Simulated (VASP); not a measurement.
# TlCrSe2 (R-3m) in VASP: further runs, part 3 of 3

VASP 6.6.1. The steps go on from the part before.

## 5. Single point, PBEsol

This run uses another cell than the first one, of 22.12 Å³/atom.

The input, INCAR:

```
SYSTEM = TlCrSe2
PREC     = Accurate       ! precision mode
ENCUT    = 520            ! plane-wave cutoff, eV
EDIFF    = 1E-7           ! SCF threshold, eV
ISMEAR   = 0              ! smearing method
SIGMA    = 0.1            ! smearing width, eV
LREAL    = .False.        ! projectors in reciprocal space
LASPH    = .True.         ! aspherical terms in the spheres
NELM     = 80             ! most SCF steps
ALGO     = Normal         ! electronic algorithm
ISIF     = 2              ! what is computed and relaxed
LWAVE    = .False.        ! write WAVECAR
LCHARG   = .False.        ! write CHGCAR
GGA      = PS             ! functional
NBANDS   = 26             ! bands
```

The input, KPOINTS:

```
Automatic mesh
0
Gamma
  12 12 12
  0 0 0
```

The input, POSCAR:

```
TlCrSe2
1.0
    1.7064874929      0.9852410134      8.7711746555
   -1.7064874929      0.9852410134      8.7711746555
    0.0000000000     -1.9704820268      8.7711746555
Cr Tl Se
1 1 2
Direct
    0.0000000000      0.0000000000      0.0000000000
    0.5000000000      0.5000000000      0.5000000000
    0.3846323300      0.3846323300      0.3846323300
    0.6153676700      0.6153676700      0.6153676700
```

Potentials or basis: VASP PAW PBE potentials, release 64 (Cr_pv, Tl_d, Se).

Run with:

```console
cat potpaw_PBE.64/Cr_pv/POTCAR potpaw_PBE.64/Tl_d/POTCAR potpaw_PBE.64/Se/POTCAR > POTCAR
mpirun -np 1 vasp_std > vasp.out
```

OUTCAR:

```text
SYSTEM = TlCrSe2
   PREC = Accurate
   ENCUT = 520
   EDIFF = 1E-7
   ISMEAR = 0
   LREAL = .False.
   LASPH = .True.
   NELM = 80
   ISIF = 2
   GGA = PS

 ion  position               nearest neighbor table
   1  0.000  0.000  0.000-   4 2.39   4 2.39   3 2.39   3 2.39   4 2.39   3 2.39
   2  0.500  0.500  0.500-   3 3.04   4 3.04
   3  0.385  0.385  0.385-   1 2.39   1 2.39   1 2.39   2 3.04
   4  0.615  0.615  0.615-   1 2.39   1 2.39   1 2.39   2 3.04

  LATTYP: Found a trigonal (rhomboedric) cell.
 ALAT       =     8.9897888882
 COS(alpha) =     0.9279328697

  Lattice vectors:

 A1 = (   1.7064874929,   0.9852410134,   8.7711746555)
 A2 = (  -1.7064874929,   0.9852410134,   8.7711746555)
 A3 = (   0.0000000000,  -1.9704820268,   8.7711746555)

Analysis of symmetry for initial positions (statically):
=====================================================================
 Subroutine PRICEL returns:
 Original cell was already a primitive cell.

 Routine SETGRP: Setting up the symmetry group for a
 trigonal (rhombohedral) supercell.

 Subroutine GETGRP returns: Found 12 space group operations
 (whereof 12 operations were pure point group operations)
 out of a pool of 12 trial point group operations.

The static configuration has the point symmetry D_3d.

Analysis of symmetry for dynamics (positions and initial velocities):
=====================================================================
 Subroutine PRICEL returns:
 Original cell was already a primitive cell.

 Routine SETGRP: Setting up the symmetry group for a
 trigonal (rhombohedral) supercell.

 Subroutine GETGRP returns: Found 12 space group operations
 (whereof 12 operations were pure point group operations)
 out of a pool of 12 trial point group operations.

The dynamic configuration has the point symmetry D_3d.

 Subroutine INISYM returns: Found 12 space group operations
 (whereof 12 operations are pure point group operations),
 and found     1 'primitive' translations

----------------------------------------------------------------------------------------

                                     Primitive cell

  volume of cell :      88.4819

  direct lattice vectors                    reciprocal lattice vectors
     1.706487493  0.985241013  8.771174655     0.292999510  0.169163346  0.038003272
    -1.706487493  0.985241013  8.771174655    -0.292999510  0.169163346  0.038003272
     0.000000000 -1.970482027  8.771174655     0.000000000 -0.338326692  0.038003272

  length of vectors
     8.989788888  8.989788888  8.989788888     0.340454401  0.340454401  0.340454401

  position of ions in fractional coordinates (direct lattice)
     0.000000000  0.000000000  0.000000000
     0.500000000  0.500000000  0.500000000
     0.384632330  0.384632330  0.384632330
     0.615367670  0.615367670  0.615367670

  ion indices of the primitive-cell ions
   primitive index   ion index
                 1           1
                 2           2
                 3           3
                 4           4

----------------------------------------------------------------------------------------

 KPOINTS: Automatic mesh

Automatic generation of k-mesh.
 Grid dimensions read from file:
 generate k-points for:   12   12   12

 Generating k-lattice:

  Cartesian coordinates                     Fractional coordinates (reciprocal lattice)
     0.024416626  0.014096946  0.003166939     0.083333333  0.000000000  0.000000000
    -0.024416626  0.014096946  0.003166939     0.000000000  0.083333333  0.000000000
     0.000000000 -0.028193891  0.003166939     0.000000000  0.000000000  0.083333333

  Length of vectors
     0.028371200  0.028371200  0.028371200

  Shift w.r.t. Gamma in fractional coordinates (k-lattice)
     0.000000000  0.000000000  0.000000000

 Subroutine IBZKPT returns following result:
 ===========================================

 Found    189 irreducible k-points:

 Following reciprocal coordinates:
            Coordinates               Weight
  0.000000  0.000000  0.000000      1.000000
  0.083333 -0.000000  0.000000      6.000000
  0.166667 -0.000000  0.000000      6.000000
  0.250000  0.000000  0.000000      6.000000
  0.333333 -0.000000 -0.000000      6.000000
  0.416667  0.000000  0.000000      6.000000
[... 16 lines left out ...]
  0.500000  0.166667  0.000000     12.000000
 -0.416667  0.166667  0.000000     12.000000
 [... further k-points ...]
   k-points           NKPTS =    189   k-points in BZ     NKDIM =    189   number of bands    NBANDS=     26
   number of dos      NEDOS =    301   number of ions     NIONS =      4
   total plane-waves  NPLWV = 343000
   dimension x,y,z NGX =    70 NGY =   70 NGZ =   70
   dimension x,y,z NGXF=   140 NGYF=  140 NGZF=  140
   ions per type =               1   1   2
   NGX,Y,Z   is equivalent  to a cutoff of  12.94, 12.94, 12.94 a.u.
   NGXF,Y,Z  is equivalent  to a cutoff of  25.89, 25.89, 25.89 a.u.
 SYSTEM =  TlCrSe2
   PREC   = accura    normal or accurate (medium, high low for compatibility)
   ISTART =      0    job   : 0-new  1-cont  2-samecut
   ICHARG =      2    charge: 1-file 2-atom 10-const
   ISPIN  =      1    spin polarized calculation?
   LNONCOLLINEAR =      F non collinear calculations
   LSORBIT =      F    spin-orbit coupling
   LASPH  =      T    aspherical Exc in radial PAW
   ENCUT  =  520.0 eV  38.22 Ry    6.18 a.u.  16.72 16.72 16.72*2*pi/ulx,y,z
   NELM   =     80;   NELMIN=  2; NELMDL= -5     # of ELM steps
   EDIFF  = 0.1E-06   stopping-criterion for ELM
   LREAL  =      F    real-space projection
   EDIFFG = 0.1E-05   stopping-criterion for IOM
   NSW    =      0    number of steps for IOM
   IBRION =     -1    ionic relax: 0-MD 1-quasi-New 2-CG
   NFREE  =      0    steps in history (QN), initial steepest desc. (CG)
   ISIF   =      2    stress and relaxation
   ISYM   =      2    0-nonsym 1-usesym 2-fastsym
   POTIM  = 0.5000    time-step for ionic-motion
   TEBEG  =    0.0;   TEEND  =   0.0 temperature during run
   PSTRESS=    0.0 pullay stress
   NELECT =      37.0000    total number of electrons
   NUPDOWN=      -1.0000    fix difference up-down
   EMIN   =  10.00;   EMAX   =-10.00  energy-range for DOS
   EFERMI =   0.00;   METHOD = LEGACY
   ISMEAR =     0;   SIGMA  =   0.10  broadening in eV -4-tet -1-fermi 0-gaus
   EFERMI_NEDOS =   21; number of points for ismear=-14 and -15
   IALGO  =     38    algorithm
   IMIX   =      4    mixing-type and parameters
     AMIX     =   0.40;   BMIX     =  1.00
     AMIX_MAG =   1.60;   BMIX_MAG =  1.00
  volume/ion in A,a.u.               =      22.12       149.28
  Fermi-wavevector in a.u.,A,eV,Ry     =   1.224214  2.313428 20.391037  1.498699
  Thomas-Fermi vector in A             =   2.359296
   LORBIT       =      0    0 simple, 1 ext, 2 COOP (PROOUT), +10 PAW based schemes
   GGA     = PS    functional components
   LHFCALC =     F    Hartree Fock is set to
   AEXX    =    0.0000 exact exchange contribution
   IVDW    =     0    specifies the selected vdW correction
   LEPSILON=     F    determine dielectric tensor
   LRPA    =     F    only Hartree local field effects (RPA)
 non-spin polarized calculation
 Gauss-broadening in eV      SIGMA  =   0.10
  energy-cutoff  :      520.00
  volume of cell :       88.48
 maximum number of plane-waves:      2407
 NGX is ok and might be reduce to    70
   NGX = 33   NGY = 33   NGZ = 33

 number of electron      37.0000003 magnetization

 Free energy of the ion-electron system (eV)
  ---------------------------------------------------
  ext. energy  EPLUGINS =         0.00000000
  ---------------------------------------------------
  free energy    TOTEN  =       -21.40506770 eV

  energy without entropy =      -21.37873493  energy(sigma->0) =      -21.39190132

 E-fermi :   5.7109     XC(G=0): -10.3506

 val. band max:        5.7106134170   @ k =  -0.2500   0.2500   0.0833
 cond. band min:       5.7134500032   @ k =  -0.3333   0.5000   0.1667
 fundamental gap:      0.0028365862
 Fermi energy:         5.7108909792

 k-point     1 :       0.0000    0.0000    0.0000
  band No.  band energies     occupation
      1     -37.5325      2.00000
      2     -37.5325      2.00000
      3     -37.3753      2.00000
      4      -9.5178      2.00000
      5      -7.9836      2.00000
      6      -5.8855      2.00000
[... 685 lines left out ...]
     25      10.7623      0.00000
     26      11.6904      0.00000

 [... further k-points ...]

------------------------ aborting loop because EDIFF is reached ----------------------------------------

  FORCE on cell =-STRESS in cart. coord.  units (eV):
  Direction    XX          YY          ZZ          XY          YZ          ZX
  --------------------------------------------------------------------------------------
  -------------------------------------------------------------------------------------
  Total       -0.4729329     -0.4729329      3.5682809      0.0000000      0.0000000      0.0000000
  in kB       -8.5635824     -8.5635824     64.6122731      0.0000000      0.0000000      0.0000000
  external PRESSURE =      15.8283694 kB  Pullay stress =       0.0000000 kB

 VOLUME and BASIS-vectors are now :
 -----------------------------------------------------------------------------
  energy-cutoff  :      520.00
  volume of cell :       88.48
      direct lattice vectors                 reciprocal lattice vectors
     1.706487493  0.985241013  8.771174655     0.292999510  0.169163346  0.038003272
    -1.706487493  0.985241013  8.771174655    -0.292999510  0.169163346  0.038003272
     0.000000000 -1.970482027  8.771174655     0.000000000 -0.338326692  0.038003272

 POSITION                                       TOTAL-FORCE (eV/Angst)
 -----------------------------------------------------------------------------------
      0.00000      0.00000      0.00000         0.000000      0.000000      0.000000
      0.00000      0.00000     13.15676        -0.000000      0.000000     -0.000000
      0.00000      0.00000     10.12103         0.000000     -0.000000      0.881458
      0.00000      0.00000     16.19249         0.000000      0.000000     -0.881458
 -----------------------------------------------------------------------------------
    total drift:                               -0.000000     -0.000000      0.000000

  FREE ENERGIE OF THE ION-ELECTRON SYSTEM (eV)
  ---------------------------------------------------
  free  energy   TOTEN  =       -21.4050677038 eV

  energy  without entropy=      -21.3787349296  energy(sigma->0) =      -21.39190132
```

Run time: 25 min. Hardware: 1 thread of Intel Xeon 6975P-C (Granite Rapids), shared host; peak memory 1 GiB.

What came out:

```yaml
Free_energy: -21.4051 eV
Pressure: 1.6 GPa
Largest_force: 0.881 eV/Å
Band_gap_on_the_k_mesh: zero (an odd number of electrons rules out a gap without spin polarisation)
```

Forces in eV/Å, atoms in the order of the input:
```
Cr   0.000  0.000  0.000
Tl   0.000  0.000  0.000
Se   0.000  0.000  0.881
Se   0.000  0.000 -0.881
```

Caveat: the stress differs along the axes, from -1 to 6 GPa; the PAW data sets were made with another functional, which shifts forces and pressure a little; spin-orbit coupling is left out, which moves the levels of the heavy elements; an odd number of electrons without spin polarisation forces a metal; a magnetic or distorted state may lie lower; the run has no spin polarisation. With open d or f shells a metallic result of PBEsol can be an artefact of self-interaction; +U or a hybrid may open a gap.

## 6. Single point, PBEsol

This run uses another cell than the first one, of 23.66 Å³/atom.

The input, INCAR:

```
PREC = Accurate
ENCUT = 520
EDIFF = 1E-6
ISMEAR = 0
SIGMA = 0.1
LREAL = F
LASPH = T
NELM = 60
ALGO = Normal
ISIF = 2
LWAVE = F
LCHARG = F
GGA = PS
NBANDS = 26
```

The input, KPOINTS:

```
Automatic mesh
0
Gamma
  12 12 12
```

The input, POSCAR:

```
TlCrSe2
1.0
    1.7452845132      1.0076404835      8.9705874508
   -1.7452845132      1.0076404835      8.9705874508
    0.0000000000     -2.0152809671      8.9705874508
Cr Tl Se
1 1 2
Direct
    0.0000000000      0.0000000000      0.0000000000
    0.5000000000      0.5000000000      0.5000000000
    0.3846323300      0.3846323300      0.3846323300
    0.6153676700      0.6153676700      0.6153676700
```

Potentials or basis: VASP PAW PBE potentials, release 64 (Cr_pv, Tl_d, Se).

Run with:

```console
cat potpaw_PBE.64/Cr_pv/POTCAR potpaw_PBE.64/Tl_d/POTCAR potpaw_PBE.64/Se/POTCAR > POTCAR
mpirun -np 1 vasp_std > vasp.out
```

It took 23 min on 1 thread of Intel Xeon 6975P-C (Granite Rapids), shared host; peak memory 1 GiB.

Results (log left out):

| Item | Value |
| --- | --- |
| Free energy | -21.3711 eV |
| Pressure | -3.1 GPa |
| Largest force | 0.188 eV/Å |
| Band gap on the k mesh | zero (an odd number of electrons rules out a gap without spin polarisation) |

Forces in eV/Å, atoms in the order of the input:
```
Cr   0.000  0.000  0.000
Tl   0.000  0.000  0.000
Se   0.000  0.000  0.188
Se   0.000  0.000 -0.188
```

Stress tensor (GPa, compression positive):
```
-5.15  0.00  0.00
 0.00 -5.15  0.00
 0.00  0.00  0.90
```

Levels at points of the mesh, in eV from the Fermi level:
| k point | band 16 | band 17 | band 18 | band 19 | band 20 | band 21 |
| --- | --- | --- | --- | --- | --- | --- |
| (0.00, 0.00, 0.00) | -0.69 | -0.69 | -0.02 | -0.02 | 0.15 | 2.82 |
| (0.50, 0.00, 0.00) | -1.96 | -1.78 | -1.39 | -0.83 | -0.10 | 0.23 |
| (0.50, 0.50, 0.00) | -2.65 | -1.97 | -1.13 | -0.64 | -0.10 | 0.24 |
| (0.50, 0.50, 0.50) | -0.69 | -0.69 | -0.54 | 0.00 | 0.00 | 1.99 |

Caveat: the stress differs along the axes, from -5 to 1 GPa; the PAW data sets were made with another functional, which shifts forces and pressure a little; spin-orbit coupling is left out, which moves the levels of the heavy elements; an odd number of electrons without spin polarisation forces a metal; a magnetic or distorted state may lie lower; the run has no spin polarisation. With open d or f shells a metallic result of PBEsol can be an artefact of self-interaction; +U or a hybrid may open a gap.

## 7. Overview

| cell | gap on the mesh (eV) | pressure (GPa) | largest force (eV/Å) |
| --- | --- | --- | --- |
| a = 9.758 Å, angles 21.9°, 4 atoms | none | -10.1 | 1.11 |
| a = 9.990 Å, angles 21.9°, 4 atoms | none | -11.2 | 1.45 |
| a = 8.776 Å, angles 21.9°, 4 atoms | none | 8.5 | 1.77 |
| a = 8.990 Å, angles 21.9°, 4 atoms | none | 1.6 | 0.88 |
| a = 9.194 Å, angles 21.9°, 4 atoms | none | -3.1 | 0.19 |

Alike in all rows: task single point; level PBEsol; potentials or basis VASP PAW PBE potentials, release 64 (Cr_pv, Tl_d, Se); no spin polarisation; k mesh 12 × 12 × 12; cutoff (eV) 520; smearing gaussian 0.1 eV.

Caveats: the PAW data sets were made with another functional, which shifts forces and pressure a little; spin-orbit coupling is left out, which moves the levels of the heavy elements; an odd number of electrons without spin polarisation forces a metal; a magnetic or distorted state may lie lower; the run has no spin polarisation; the cell stands under tension (at least some runs); the stress differs along the axes, from 6 to 14 GPa (at least some runs).

Absolute energies hang on the potentials; compare differences alone.
